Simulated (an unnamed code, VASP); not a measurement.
# Zr5Ti3B16 (Zr0.61Ti0.39B2, hexagonal AlB2 type solid solution): VASP beside the unnamed code, part 2 of 3

Aim: how closely do two programs agree when they are given the same cell, functional and k mesh? The cell is invented: As first built, before any earlier steps moved the atoms or strained the cell (in the runner's words): 2x2x2 conventional cells of the ZrB2 type (24 atoms: 16 B, 3 Ti, 5 Zr); Zr/Ti share their sites, the best of 600 random draws by like-pair counts in two shells; start lattice by linear mixing of the end members' cells; atoms moved at random by 0.02 A. It may not be a known or stable phase. The cell is taken from a series of runs on this material, whose earlier steps may have relaxed, scaled, displaced or heated it; both programs get it as it stands.

VASP 6.6.1 and the unnamed code.

So far: Set-up; VASP: relaxation of cell and atoms, PBEsol.

**2. VASP: relaxation of cell and atoms, PBEsol (continued)**

Level of this step: PBEsol; plane waves and PAW (B, Ti_sv, Zr_sv); invented cell (VASP).

OUTCAR, selected parts (step 2):

```text
ion  position               nearest neighbor table
   1  0.169  0.334  0.248-   6 1.77  10 1.80   2 1.80  17 2.45  23 2.46  20 2.48  21 2.48  24 2.51
                            18 2.53
   2  0.338  0.169  0.248-   9 1.76   5 1.78   1 1.80  22 2.43  23 2.44  21 2.47  20 2.48  24 2.50
                            19 2.51
   3  0.161  0.331  0.753-  12 1.75   4 1.82   8 1.84  20 2.45  17 2.46  18 2.46  23 2.48  21 2.51
                            24 2.51
   4  0.340  0.173  0.748-  11 1.75   3 1.82   7 1.84  24 2.42  23 2.43  19 2.47  22 2.48  21 2.49
                            20 2.50
   5  0.168  0.838  0.251-   2 1.78  14 1.80   6 1.85  21 2.42  20 2.46  17 2.49  22 2.49  19 2.49
                            18 2.52
   6  0.333  0.662  0.249-   1 1.77  13 1.81   5 1.85  17 2.45  23 2.49  24 2.50  18 2.51  19 2.51
                            22 2.52
   7  0.166  0.832  0.749-   8 1.75  16 1.80   4 1.84  18 2.44  20 2.47  21 2.47  19 2.48  17 2.49
                            22 2.52
   8  0.331  0.673  0.750-   7 1.75  15 1.78   3 1.84  19 2.45  18 2.45  17 2.47  22 2.50  24 2.51
                            23 2.53
   9  0.664  0.337  0.250-   2 1.76  14 1.78  10 1.85  23 2.43  22 2.45  24 2.45  17 2.49  19 2.51
                            18 2.52
  10  0.835  0.166  0.248-  13 1.77   1 1.80   9 1.85  22 2.45  17 2.46  20 2.48  21 2.49  19 2.50
                            18 2.52
  11  0.665  0.335  0.752-   4 1.75  16 1.78  12 1.82  23 2.42  24 2.44  22 2.45  18 2.47  19 2.49
                            17 2.50
  12  0.836  0.169  0.754-   3 1.75  11 1.82  15 1.84  22 2.46  18 2.47  17 2.47  20 2.47  19 2.49
                            21 2.54
  13  0.670  0.837  0.253-  10 1.77  14 1.81   6 1.81  19 2.46  21 2.46  22 2.50  24 2.50  20 2.50
                            23 2.55
  14  0.834  0.666  0.249-   9 1.78   5 1.80  13 1.81  21 2.47  17 2.47  20 2.48  23 2.49  24 2.49
                            18 2.50
  15  0.660  0.828  0.754-   8 1.78  16 1.81  12 1.84  24 2.46  23 2.46  19 2.47  22 2.48  20 2.50
                            21 2.56
  16  0.832  0.665  0.755-  11 1.78   7 1.80  15 1.81  23 2.45  20 2.46  24 2.46  18 2.47  17 2.48
                            21 2.52
  17  0.003  0.500  0.003-   6 2.45   1 2.45   3 2.46  10 2.46  14 2.47  12 2.47   8 2.47  16 2.48
                             5 2.49   9 2.49   7 2.49  11 2.50  22 3.08  20 3.11  23 3.11  23 3.12
  18  0.000  0.501  0.505-   7 2.44   8 2.45   3 2.46  12 2.47  16 2.47  11 2.47  14 2.50   6 2.51
                             9 2.52   5 2.52  10 2.52   1 2.53  21 3.08  24 3.09  24 3.14  21 3.15
  19  0.503  0.999  0.502-   8 2.45  13 2.46  15 2.47   4 2.47   7 2.48  12 2.49  11 2.49   5 2.49
                            10 2.50   2 2.51   9 2.51   6 2.51  21 3.10  24 3.11  24 3.12  21 3.13
  20  0.004  1.000  0.999-   3 2.45   5 2.46  16 2.46   7 2.47  12 2.47   2 2.48   1 2.48  14 2.48
                            10 2.48  15 2.50   4 2.50  13 2.50  23 3.08  22 3.10  17 3.11  17 3.12
  21  0.006  0.999  0.496-   5 2.42  13 2.46  14 2.47   7 2.47   2 2.47   1 2.48  10 2.49   4 2.49
                             3 2.51  16 2.52  12 2.54  15 2.56  18 3.08  19 3.10  24 3.11  24 3.12
  22  0.505  0.009  0.002-   2 2.43  10 2.45  11 2.45   9 2.45  12 2.46   4 2.48  15 2.48   5 2.49
                            13 2.50   8 2.50   7 2.52   6 2.52  23 3.03  17 3.08  20 3.10  20 3.14
  23  0.500  0.492  0.999-  11 2.42   4 2.43   9 2.43   2 2.44  16 2.45  15 2.46   1 2.46   3 2.48
                            14 2.49   6 2.49   8 2.53  13 2.55  22 3.03  20 3.08  17 3.11  17 3.12
  24  0.504  0.499  0.504-   4 2.42  11 2.44   9 2.45  15 2.46  16 2.46  14 2.49   2 2.50  13 2.50
                             6 2.50   3 2.51   8 2.51   1 2.51  18 3.09  21 3.11  19 3.11  19 3.12

  LATTYP: Found a hexagonal cell.
 ALAT       =     6.2301800000
 C/A-ratio  =     1.0960213028

 Subroutine GETGRP returns: Found  1 space group operations
 (whereof  1 operations were pure point group operations)

The static configuration has the point symmetry C_1 .

 Found     36 irreducible k-points:

   k-points           NKPTS =     36   k-points in BZ     NKDIM =     36   number of bands    NBANDS=     96

   dimension x,y,z NGX =    48 NGY =   48 NGZ =   50
   dimension x,y,z NGXF=    96 NGYF=   96 NGZF=  100

   ENCUT  =  500.0 eV  36.75 Ry    6.06 a.u.  11.36 11.36 12.45*2*pi/ulx,y,z

   NELECT =     144.0000    total number of electrons

 k-points in reciprocal lattice and weights: Automatic mesh
   0.00000000  0.00000000  0.00000000       0.016
   0.25000000  0.00000000  0.00000000       0.031
   0.00000000  0.25000000  0.00000000       0.031
  -0.25000000  0.25000000  0.00000000       0.031
   0.50000000  0.00000000  0.00000000       0.016
   0.00000000  0.50000000  0.00000000       0.016
   0.50000000  0.50000000  0.00000000       0.016
   0.25000000  0.25000000  0.00000000       0.031
  -0.25000000  0.50000000  0.00000000       0.031
[...]
-0.25000000  0.50000000  0.50000000       0.031
   0.50000000  0.25000000  0.50000000       0.031

 average (electrostatic) potential at core
       1 -22.0878       2 -22.1024       3 -22.0878       4 -22.1024       5 -22.0658
       6 -22.0659       7 -22.0658       8 -22.0658       9 -22.0658      10 -22.0658
      11 -22.0658      12 -22.0658      13 -22.1024      14 -22.0878      15 -22.1024
      16 -22.0879      17 -70.5594      18 -70.4939      19 -70.5198      20 -72.4106
      21 -72.2963      22 -72.3701      23 -72.4106      24 -72.2963

 E-fermi :  10.3056

 k-point     1 :       0.0000    0.0000    0.0000
  band No.  band energies     occupation
    ...
     67       8.0506      2.00000
     68       8.0667      2.00000
     69       8.4745      2.00000
     70       9.5114      2.00000
     71       9.5710      2.00000
     72      10.4043      0.11108
     73      10.4415     -0.02492
     74      10.9416     -0.00000
     75      10.9702     -0.00000
     76      11.7937     -0.00000
    ...

 k-point     2 :       0.2500    0.0000    0.0000
  band No.  band energies     occupation
    ...
     68       8.1840      2.00000
     69       8.3265      2.00000
     70       9.2337      2.00000
     71       9.2440      2.00000
     72      10.1493      2.05791
     73      10.5558     -0.03990
     74      10.7031     -0.00115
     75      11.3121     -0.00000
     76      11.7490     -0.00000
     77      11.8798     -0.00000
    ...

 k-point     3 :       0.0000    0.2500    0.0000
  band No.  band energies     occupation
    ...
     68       8.1841      2.00000
     69       8.3265      2.00000
     70       9.2337      2.00000
     71       9.2439      2.00000
     72      10.1493      2.05791
     73      10.5559     -0.03985
     74      10.7031     -0.00115
     75      11.3121     -0.00000
     76      11.7490     -0.00000
     77      11.8798     -0.00000
    ...

  Total        0.0029721      0.0135971     -0.0137421      0.0089331      0.0018424      0.0013624
  in kB        0.0208878      0.0955611     -0.0965803      0.0627823      0.0129484      0.0095748
  external PRESSURE =       0.0066229 kB  Pullay stress =       0.0000000 kB

  energy-cutoff  :      500.00
  volume of cell :      227.97
      direct lattice vectors                 reciprocal lattice vectors
     6.218303449  0.001318999 -0.000025829     0.160795886  0.092790094  0.000000781
    -3.108009307  5.385867041  0.000009600    -0.000039379  0.185648402  0.000000188
    -0.000029086 -0.000006885  6.806034320     0.000000610  0.000000090  0.146928439

 POSITION                                       TOTAL-FORCE (eV/Angst)
 -----------------------------------------------------------------------------------
     -0.02399      1.81647      1.72018        -0.002634      0.000825     -0.000054
      1.57749      0.89193      1.73674        -0.002382     -0.001851     -0.002332
     -0.02471      1.81625      5.09749         0.001808      0.000989      0.000344
      1.57681      0.89165      5.08131         0.001768      0.000520     -0.001892
     -1.53522      4.46950      1.73783        -0.000386     -0.001378     -0.001056
     -0.01894      3.59412      1.73773        -0.002193     -0.001061     -0.000634
     -1.53580      4.46914      5.08010         0.001966      0.001050     -0.000428
     -0.01965      3.59369      5.08005         0.002724      0.002712     -0.000198
      3.14123      1.80007      1.73759        -0.001608     -0.000826      0.000699
      4.65749      0.92473      1.73750        -0.003522     -0.001397      0.000905
      3.14048      1.79984      5.07994         0.003165     -0.000359      0.000369
      4.65669      0.92439      5.07981         0.002556      0.001552      0.001417
      1.54487      4.50223      1.73647        -0.004139     -0.001152     -0.000280
      3.14624      3.57761      1.72015        -0.000713     -0.001668      0.000141
      1.54413      4.50207      5.08095         0.001148     -0.001135      0.002425
      3.14556      3.57737      5.09742         0.003733      0.000804      0.001013
     -1.54829      2.69622      0.00581        -0.000641      0.001078     -0.000009
     -1.54836      2.69628      3.40888         0.000285     -0.000218     -0.000717
      3.11487      0.00394      3.40884        -0.001351      0.000952     -0.000219
      0.00571      0.00328      0.00586        -0.000777      0.001267     -0.001009
      0.00557      0.00331      3.40885         0.002477      0.001132     -0.000017
      3.11478      0.00412      0.00576         0.001513     -0.003218      0.001400
      1.56086      2.69691      0.00581        -0.001468      0.001189      0.000248
      1.56084      2.69692      3.40884        -0.001329      0.000191     -0.000114
 -----------------------------------------------------------------------------------
    total drift:                               -0.000002      0.000014     -0.000198

  FREE ENERGIE OF THE ION-ELECTRON SYSTEM (eV)
  ---------------------------------------------------
  free  energy   TOTEN  =      -208.5112239233 eV

  energy  without entropy=     -208.5101265731  energy(sigma->0) =     -208.51085814

 reached required accuracy - stopping structural energy minimisation

 total charge
# of ion       s       p       d       tot
------------------------------------------
    1        0.672   1.272   0.000   1.945
    2        0.671   1.268   0.000   1.939
    3        0.672   1.272   0.000   1.945
    4        0.671   1.268   0.000   1.939
    5        0.674   1.280   0.000   1.953
    6        0.674   1.280   0.000   1.953
    7        0.674   1.280   0.000   1.953
    8        0.674   1.280   0.000   1.953
    9        0.674   1.280   0.000   1.953
   10        0.674   1.280   0.000   1.953
   11        0.674   1.280   0.000   1.953
   12        0.674   1.280   0.000   1.953
   13        0.671   1.268   0.000   1.939
   14        0.672   1.272   0.000   1.945
   15        0.671   1.268   0.000   1.939
   16        0.672   1.272   0.000   1.945
   17        2.167   6.174   1.971  10.312
   18        2.170   6.186   1.987  10.343
   19        2.166   6.180   1.985  10.332
   20        2.177   6.039   1.847  10.064
   21        2.181   6.048   1.873  10.102
   22        2.181   6.043   1.852  10.076
   23        2.177   6.039   1.847  10.064
   24        2.181   6.048   1.873  10.102
--------------------------------------------------
tot         28.163  69.156  15.235 112.554

[... 3 further parts left out ...]
```

CONTCAR:

```
Zr5Ti3B16
   1.00000000000000
     6.2183034489015405    0.0013189990827882   -0.0000258285456060
    -3.1080093070122681    5.3858670406782725    0.0000096000362338
    -0.0000290861507145   -0.0000068854672787    6.8060343198481128
  B               Ti              Zr
    16     3     5
Direct
     0.1646948801591263    0.3372260606561511    0.2527428757230446
     0.3364176225426165    0.1655227778797270    0.2551774069486933
     0.1645607891439735    0.3371850748251310    0.7489666723197140
     0.3362847642461017    0.1654723168937711    0.7465904732924068
     0.1678700536654897    0.8298156609851549    0.2553359435983362
     0.3304545112054247    0.6672443025071764    0.2553229220367865
     0.1677450857903160    0.8297494288180821    0.7464099149445032
     0.3303022907512056    0.6671643696733806    0.7464038706734784
     0.6721268048831662    0.3340564826919867    0.2553040404991858
     0.8347130668685513    0.1714920259395436    0.2552913505960645
     0.6719881615850489    0.3340147954757201    0.7463894515174857
     0.8345550106448523    0.1714281856109866    0.7463712225896280
     0.6661734701900077    0.8357718296372482    0.2551386862605643
     0.8378705774404838    0.6640534423737765    0.2527409942000116
     0.6660417065300013    0.8357422402835057    0.7465376997994637
     0.8377418230518641    0.6640104602648675    0.7489577172601647
     0.0012244550676418    0.5006099324688449    0.0008528861029763
     0.0012212248909152    0.5006224852071723    0.5008601295127464
     0.5012255502833544    0.0006085987306372    0.5008578768189799
     0.0012225223995367    0.0006094708727922    0.0008604782698005
     0.0012047803964401    0.0006140582679992    0.5008574105717477
     0.5012251800827044    0.0006417768922008    0.0008477739519938
     0.5012264650835634    0.5006152374412751    0.0008541929094495
     0.5012259455976220    0.5006173461028783    0.5008569468027801
```

(Part 2 of 3 ends here.)

[Lines on the potential files, build, host, timing and source positions are cut from VASP's logs without a mark.]

[Logs are printed without paths, hosts, clocks, repeated set-up lines and the standing remarks that a program may print on its own settings, such as how far it seeks lower states.]

[Hosts, paths, dates, database ids (printed as entryN), source tags and the programs' standing remarks are cut or masked in the printed files.]

[VASP runs that did not converge can be left out without a line of their own.]
